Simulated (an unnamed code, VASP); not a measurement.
# BiTeBr: VASP beside the unnamed code, part 3 of 3

Aim: how closely do two programs agree when they are given the same cell, functional and k mesh?

VASP 6.6.1 and the unnamed code.

So far: Starting point; VASP: zone-centre phonons, PBEsol.

In doubt: the program warns that the response may not be converged on this k-mesh (step 3), which bears on the force constants and all frequencies.

### 3. The unnamed code: zone-centre phonons, PBEsol

Level of this step: the unnamed code beside VASP: Kohn-Sham DFT, plane waves, PBEsol (unnamed code).

The unnamed code runs on its default PAW (the set named soft_2) files.

The same cell, functional and mesh now go to the unnamed code, which takes its cutoff from its data sets.

File input.yaml:

```yaml
crystal:
  lattice:
    - [4.2617042215, 0.0, 0.0]
    - [-2.1308521108, 3.6907441193, 0.0]
    - [0.0, 0.0, 6.5596509245]
  atoms:
    - { symbol: Bi, position: [0.0, 0.0, 0.0056695081] }
    - { symbol: Te, position: [0.3333333333, 0.6666666667, 0.2715059558] }
    - { symbol: Br, position: [0.6666666667, 0.3333333333, 0.722824536] }
hamiltonian:
  xc: pbesol
  pseudopotentials: { kind: paw }
kpoints:
  mp_grid: { grid: [8, 8, 6] }
scf:
  occupations: { method: fixed }
phonons:
  method: dfpt
  qpoints: [[0, 0, 0]]
  dielectric: true
  rigid_motions: translations
```

The run is started by

```console
> dft run input.yaml --threads 4 --pin off --max-ram 9216MiB --backend cpu --events-out ev --progress --plain --runs-dir out
```

Numbers of over 12 decimals in the logs are rounded to 6 here.

Log:

```text
Engine: dft, x86_64-unknown-linux-gnu
Pseudopotentials: kind: paw
Pseudopotential: Bi, paw, valence charge 15, recommended cutoff 420 eV (normal), Bi.paw
Pseudopotential: Te, paw, valence charge 16, recommended cutoff 420 eV (normal), Te.paw
Pseudopotential: Br, paw, valence charge 7, recommended cutoff 420 eV (normal), Br.paw
Functional definition: PBEsol
  exchange = pbesol_x
  correlation = pbesol_c
Crystal: 3 atoms, lattice volume = 103.176 Å³
Basis set: ecut = 420 eV, 1971 PW (Γ), exchange–correlation on 60×60×90 points (8 copies of the dense FFT grid, shifted against one another)
Bands: 23, of which v1, the nominal top of the filled ones, is band 19 counted from 1 (18 counted from 0)
Symmetry: 6 space group operations
k-points: 114 of 384 (irreducible under 2 space group operations, time reversal used)
Non-local potential: Bi, projectors of the file, l = 0: 2, l = 1: 2, l = 2: 2, l = 3: 2
Non-local potential: Te, projectors of the file, l = 0: 2, l = 1: 2, l = 2: 2, l = 3: 2
Non-local potential: Br, projectors of the file, l = 0: 2, l = 1: 2, l = 2: 2
PAW form: soft (Blöchl's): semilocal exchange-correlation on the pseudo side does not see the compensation charge
PAW frozen core: Bi, regenerated for the run's functional, and the local potential with it (the file was generated under x = pbe(κ = 0.804, μ = 0.219515), c = pbe(β = 0.066725))
PAW frozen core: Te, regenerated for the run's functional, and the local potential with it (the file was generated under x = pbe(κ = 0.804, μ = 0.219515), c = pbe(β = 0.066725))
PAW frozen core: Br, regenerated for the run's functional, and the local potential with it (the file was generated under x = pbe(κ = 0.804, μ = 0.219515), c = pbe(β = 0.066725))
PAW one-centre angular grid: Bi, 590 points (default); XC on 64 Gauss nodes
PAW one-centre angular grid: Te, 590 points (default); XC on 64 Gauss nodes
PAW one-centre angular grid: Br, 110 points (default); XC on 64 Gauss nodes
Initial density: superposition of atomic densities (neutral atoms: chi_scale 0, normalization atom), corrected by the library's trained network
Initial wavefunctions: pseudopotential atomic-orbital guess
Functional: x = pbesol(κ = 0.804, μ = 0.123457), c = pbesol(β = 0.046)
SCF iter   1: F=—  HF=-21881.404127 eV  |F-HF|=—  |Δ(HF+E_count)|=         —  Δρ=1.93e-3  dr2=6.59e-3  ethr=1.77e-3  ⟨swp⟩=5.0  Hψ=10511  notcnv=0  defer=178
preconditioner: auto → Resta (q_TF=auto, 2.310 Å⁻¹)  ε∞=4.1  [insulator: Δε(μ)=1.091 eV  Ē_g=8.855 eV  n_scr=22 (ndim 8)  ℏωp=15.5 eV  f_vac=0.044  ε∞_Penn≈4.1]
SCF iter   2: F=—  HF=-21881.400687 eV  |F-HF|=—  |Δ(HF+E_count)|=   3.44e-3  Δρ=1.02e-3  dr2=1.05e-3  ethr=1.73e-5  ⟨swp⟩=3.0  Hψ=5492  notcnv=0  defer=225
SCF iter   3: F=—  HF=-21881.400769 eV  |F-HF|=—  |Δ(HF+E_count)|=   8.22e-5  Δρ=3.42e-4  dr2=1.41e-4  ethr=2.76e-6  ⟨swp⟩=2.8  Hψ=4897  notcnv=0  defer=224
SCF iter   4: F=—  HF=-21881.400821 eV  |F-HF|=—  |Δ(HF+E_count)|=   5.25e-5  Δρ=1.15e-4  dr2=2.07e-5  ethr=3.71e-7  ⟨swp⟩=2.4  Hψ=3393  notcnv=0  defer=133
SCF iter   5: F=—  HF=-21881.400835 eV  |F-HF|=—  |Δ(HF+E_count)|=   1.34e-5  Δρ=2.30e-5  dr2=7.75e-7  ethr=5.44e-8  ⟨swp⟩=2.0  Hψ=3408  notcnv=0  defer=97
SCF iter   6: F=—  HF=-21881.400837 eV  |F-HF|=—  |Δ(HF+E_count)|=   2.23e-6  Δρ=9.74e-6  dr2=1.80e-7  ethr=2.04e-9  ⟨swp⟩=2.6  Hψ=4748  notcnv=0  defer=60
SCF iter   7: F=—  HF=-21881.400837 eV  |F-HF|=—  |Δ(HF+E_count)|=   1.52e-7  Δρ=2.50e-6  dr2=1.32e-8  ethr=4.73e-10  ⟨swp⟩=2.5  Hψ=4258  notcnv=0  defer=60
SCF iter   8: F=—  HF=-21881.400837 eV  |F-HF|=—  |Δ(HF+E_count)|=   2.36e-8  Δρ=8.26e-7  dr2=1.23e-9  ethr=3.47e-11  ⟨swp⟩=2.0  Hψ=3518  notcnv=0  defer=60
SCF iter   9: F=—  HF=-21881.400837 eV  |F-HF|=—  |Δ(HF+E_count)|=   1.99e-9  Δρ=2.61e-7  dr2=1.16e-10  ethr=3.24e-12  ⟨swp⟩=2.1  Hψ=4326  notcnv=0  defer=60
SCF iter  10: F=-21881.400837 eV  HF=-21881.400837 eV  |F-HF|=7.28e-12  |Δ(HF+E_count)|=  9.46e-11  Δρ=8.93e-8  dr2=1.10e-11  ethr=1.00e-12  ⟨swp⟩=10.7  Hψ=18148  notcnv=0
SCF 1 converged in 10 iterations: F = -21881.400837 eV  dr2 = 1.10e-11
  greatest PAW one-centre occupation: 0.998 electrons in one spin orbital (limit 2), on the Te atom at site 1 (counted from 0), in its partial waves of l = 2
NSCF: frozen V_eff on 2 k-points
DFPT response loops at Γ: preconditioner auto → Resta (q_TF=auto, 2.310 Å⁻¹)  ε∞=7.4 (no band partly filled); β = 1.00, the filter's whole step (`scf.mixing.beta` (0.50) is not read by the response loops at its default; to damp them type it under 1.00, their step now; it binds the ground state too); Broyden in place of MSR1
── the response to a field inside a basis, on 8×8×6 k-points: an SCF that follows is theirs, and a resumed run solves both again ──
Bands: 20, of which v1, the nominal top of the filled ones, is band 19 counted from 1 (18 counted from 0)
k-points: 108 of 384 (irreducible under 2 space group operations, time reversal used)
Initial density: handed on by an earlier stage of this run
Initial wavefunctions: pseudopotential atomic-orbital guess (no wavefunctions were taken with the density)
Eigensolver: Dense (108 Hₖ)
SCF iter   1: F=—  HF=-21881.396142 eV  |F-HF|=—  |Δ(HF+E_count)|=         —  Δρ=7.85e-5  dr2=2.95e-6  ethr=1.00e-1
preconditioner: auto → Resta (q_TF=auto, 2.310 Å⁻¹)  ε∞=5.1  [insulator: Δε(μ)=1.372 eV  Ē_g=7.617 eV  n_scr=22 (ndim 8)  ℏωp=15.5 eV  f_vac=0.042  ε∞_Penn≈5.1]
SCF iter   2: F=—  HF=-21881.396144 eV  |F-HF|=—  |Δ(HF+E_count)|=   1.59e-6  Δρ=4.21e-5  dr2=7.45e-7  ethr=7.75e-9
SCF iter   3: F=-21881.396145 eV  HF=-21881.396145 eV  |F-HF|=2.33e-8  |Δ(HF+E_count)|=   8.60e-7  Δρ=8.14e-6  dr2=7.43e-8  ethr=1.96e-9
SCF 1 converged in 3 iterations: F = -21881.396145 eV  dr2 = 7.43e-8
DFPT response loops at Γ: preconditioner auto → Resta (q_TF=auto, 2.310 Å⁻¹)  ε∞=6.6 (no band partly filled); β = 1.00, the filter's whole step (`scf.mixing.beta` (0.50) is not read by the response loops at its default; to damp them type it under 1.00, their step now; it binds the ground state too); Broyden in place of MSR1
WARN: field response: ε∞ stands inside a basis, on 8×8×6 points; the force constants stand on the 8×8×6 k-mesh, whose period is 10.14 times the interband length at k = (0.0000, 0.0000, -0.5000), direct gap 1.106 eV, under 14: take them and everything formed from them as unconverged, and compare with a denser kpoints.mp_grid
SCF converged after 10 iterations
Free energy (F): -21881.400837 eV
Harris-Foulkes:  -21881.400837 eV  (|F-HF|=7.28e-12)
Internal energy: -21881.400837 eV  (E = F + TS)
E sigma→0 (E₀):  -21881.400837 eV
Fermi energy:    6.355973 eV
--- Per-component energies (eV) ---
  E_band       = -440.242356
  E_kinetic    = 615.004718
  E_local      = -3604.949568  (includes V_loc(G=0)·N_el)
  E_nonlocal   = 326.262060
  E_hartree    = 1627.089895
  E_xc         = -535.182974
  E_vxc        = -351.974629  (∫ρ·V_xc dr)
  E_paw        = -17296.578503  (= ΣΔE_a)
  E_vpaw       = -678.764007  (= ΣTr[D̂ρ^β])
  E_aug_tail   = -0.000656  (compensation charges beyond the density's cutoff)
  E_ewald      = -3013.602647
  E_core_change = 0.556838  (= ΣΔE_core)
  E_smearing   = -0.000000  (= −TS)
  E_closure    = 0.000000  (closes the sum)
  Σ components = -21881.400837   (vs F -21881.400837, Δ=0.00e0)
--- Band table (eV; the first three rows and the last of 114) ---
  k-point 0: bands = [... 15 lower, 4.3823, 5.4572, 5.6924, 5.6924, 7.9565, 8.7335, 8.7335, 12.6744]
  k-point 1: bands = [... 15 lower, 4.3751, 5.7094, 5.7242, 5.7242, 7.8562, 8.6658, 8.6658, 12.7328]
  k-point 2: bands = [... 15 lower, 4.3615, 5.7897, 5.7897, 6.1331, 7.6189, 8.5320, 8.5320, 12.4252]
  k-point 113: bands = [... 15 lower, 3.1416, 4.9376, 5.1634, 5.8617, 8.6316, 9.4024, 9.6781, 12.5043]
--- Phonons (Γ-DFPT): 6 representative perturbations + reference, on 114 of 384 k-points (Σ response iterations 18) ---
  k mesh reduced under 2 symmetry operations, with k and −k counted as one. Each operation leaves every solved perturbation unchanged. A smaller set is not considered because the run solves the response to a homogeneous field
  ASR residual: 1.142e-4 → 0.000e0 eV/Å²; symmetrization residual: 5.580e-5 eV/Å²
  ASR residual per site (eV/Å²): 8.26e-5 1.14e-4 2.99e-5
  Γ frequencies (cm⁻¹): 0.00 0.00 0.00 74.71 74.71 109.76 113.92 113.92 158.80
  ε∞ (high-frequency dielectric tensor):
       12.364903    -0.000000    -0.000000
       -0.000000    12.364903    -0.000000
       -0.000000    -0.000000     7.277472
  ε⁰ (static dielectric tensor: ions relaxed, cell fixed):
       32.369296     0.000000    -0.000000
        0.000000    32.369296    -0.000000
       -0.000000    -0.000000     9.153783
  ε⁰ − ε∞ (ionic part):
       20.004392     0.000000    -0.000000
        0.000000    20.004392    -0.000000
       -0.000000    -0.000000     1.876312
  softest optical mode at Γ: 74.71 cm⁻¹; the repairs (sum rule, projections) moved no ω² at Γ by more than (1.40 cm⁻¹)²
  Born effective charges Z* (e; rows j = field, columns β = displacement):
    site 0:
         4.98455   -0.00000   -0.00000
        -0.00000    4.98455   -0.00000
        -0.00000   -0.00000    1.67764
    site 1:
        -2.08987    0.00000    0.00000
         0.00000   -2.08987    0.00000
         0.00000    0.00000    0.10736
    site 2:
        -2.89468    0.00000    0.00000
         0.00000   -2.89468    0.00000
         0.00000    0.00000   -1.78500
  Z* charge neutrality: 3.900e-3 e pre-enforcement
  solved inside a basis spanned on kpoints, on 8×8×6 k-points, its susceptibility summed on 16×16×10: ε∞ is read to err by 4.1e-2, Z* by 2.5e-2 e (field_mesh: kpoints solves on kpoints); Z* is corrected for what the basis lacks
  optical modes at Γ without the LO–TO term, one row a degenerate level:
      ω (cm⁻¹)  modes    IR ((D/Å)²/amu)
         74.71      2             9.9706
        109.76      1             0.9662
        113.92      2             1.9332
        158.80      1             0.2665
  optical modes at Γ + LO–TO along q̂ = [1.0000, 0.0000, 0.0000]:
      ω (cm⁻¹)  modes    IR ((D/Å)²/amu)
         74.71      1             4.9853
        102.80      1             0.9746
[...]
optical modes at Γ + LO–TO along q̂ = [0.0000, 1.0000, 0.0000]:
      ω (cm⁻¹)  modes    IR ((D/Å)²/amu)
[...]
109.76      1             0.9662
        113.92      1             0.9666
        133.94      1             4.9773
        158.80      1             0.2665
  optical modes at Γ + LO–TO along q̂ = [0.0000, 0.0000, 1.0000]:
      ω (cm⁻¹)  modes    IR ((D/Å)²/amu)
         74.71      2             9.9706
        113.92      2             1.9332
        120.87      1             0.8284
        161.73      1             0.4043
--- Phonons (arbitrary-q DFPT): 1 explicit q-point ---
  q = [0, 0, 0] (of the zone-centre solve; hermiticity 1.04e-5, symmetrization 3.27e-6): -0.00 -0.00 -0.00 74.71 74.71 109.76 113.92 113.92 158.80
  sum rule: each row above includes the acoustic sum rule's correction from the zone centre's row sums; it moved no ω² by more than (0.49 cm⁻¹)²
```

Wall time 91 s (4 threads of AMD EPYC 7B13 (Zen 3), shared host); peak memory 1.5 GiB; 5.8 min of CPU time.

In the SCF lines HF is the Harris–Foulkes energy and dr2 the Hartree energy of the density residual, in eV; the loop may stop once dr2 is under the threshold and the program's other checks hold. Hψ counts applications of the Hamiltonian.

### 4. Comparison

Known differences besides the PAW data sets themselves: the data sets hold 38 valence electrons in the unnamed code (default PAW (the set named soft_2) files) and 28 in VASP; the cutoff is 420 eV in the unnamed code and 450 eV in VASP; the unnamed code makes its cores anew for this functional, VASP keeps those of its PBE data sets; VASP leaves aspherical gradient terms in its spheres out (LASPH is not set), the unnamed code keeps them. Total energies have different zeros and are not compared.

Both answers:

| quantity | unnamed code | VASP | difference |
| --- | --- | --- | --- |
| ε∞ xx | 12.36 | 12.40 | -0.28 % |
| ε∞ yy | 12.36 | 12.40 | -0.28 % |
| ε∞ zz | 7.28 | 7.34 | -0.78 % |
| Born charge of Bi1 (mean of the diagonal) (e) | 3.88 | 3.87 | +0.01 |
| Born charge of Te2 (mean of the diagonal) (e) | -1.36 | -1.35 | -0.01 |
| Born charge of Br3 (mean of the diagonal) (e) | -2.52 | -2.52 | 0.00 |
| mode 4 to 5 (cm⁻¹) | 74.7 | 75.3 | -0.84 % |
| mode 6 (cm⁻¹) | 109.8 | 110.1 | -0.27 % |
| mode 7 to 8 (cm⁻¹) | 113.9 | 114.3 | -0.37 % |
| mode 9 (cm⁻¹) | 158.8 | 159.6 | -0.50 % |

### 5. Further runs

An all-electron run, which needs no data sets, serves as referee.

| run | difference in mode 4 to 5 (%) |
| --- | --- |
| as above | -0.84 |
| unnamed code's all-electron LAPW method | -0.85 |

The further unnamed-code run took 5 min on 4 threads of AMD EPYC 7B13 (Zen 3), shared host.

### 6. What came out

| Property | Result |
| --- | --- |
| difference in mode 4 to 5 (zone-centre phonons, PBEsol) | -0.84 % |

The difference in mode 4 to 5 is -0.84 % (zone-centre phonons, PBEsol), within the 3 % picked in this series as the mark of a large difference. For zone-centre phonons, PBEsol: no further run halves the difference in mode 4 to 5; only the unnamed code's side was varied. The all-electron run, which needs no data set, lies 0.85 % from VASP and 0.013 % from the unnamed code's PAW result, so it sides with the unnamed code. How closely two codes agree says nothing of how well the functional describes the real material.

[Lines on the potential files, build, host, timing and source positions are cut from VASP's logs without a mark.]

[Logs are printed without paths, hosts, clocks, repeated set-up lines and the standing remarks that a program may print on its own settings, such as how far it seeks lower states.]

[Hosts, paths, dates, database ids (printed as entryN), source tags and the programs' standing remarks are cut or masked in the printed files.]
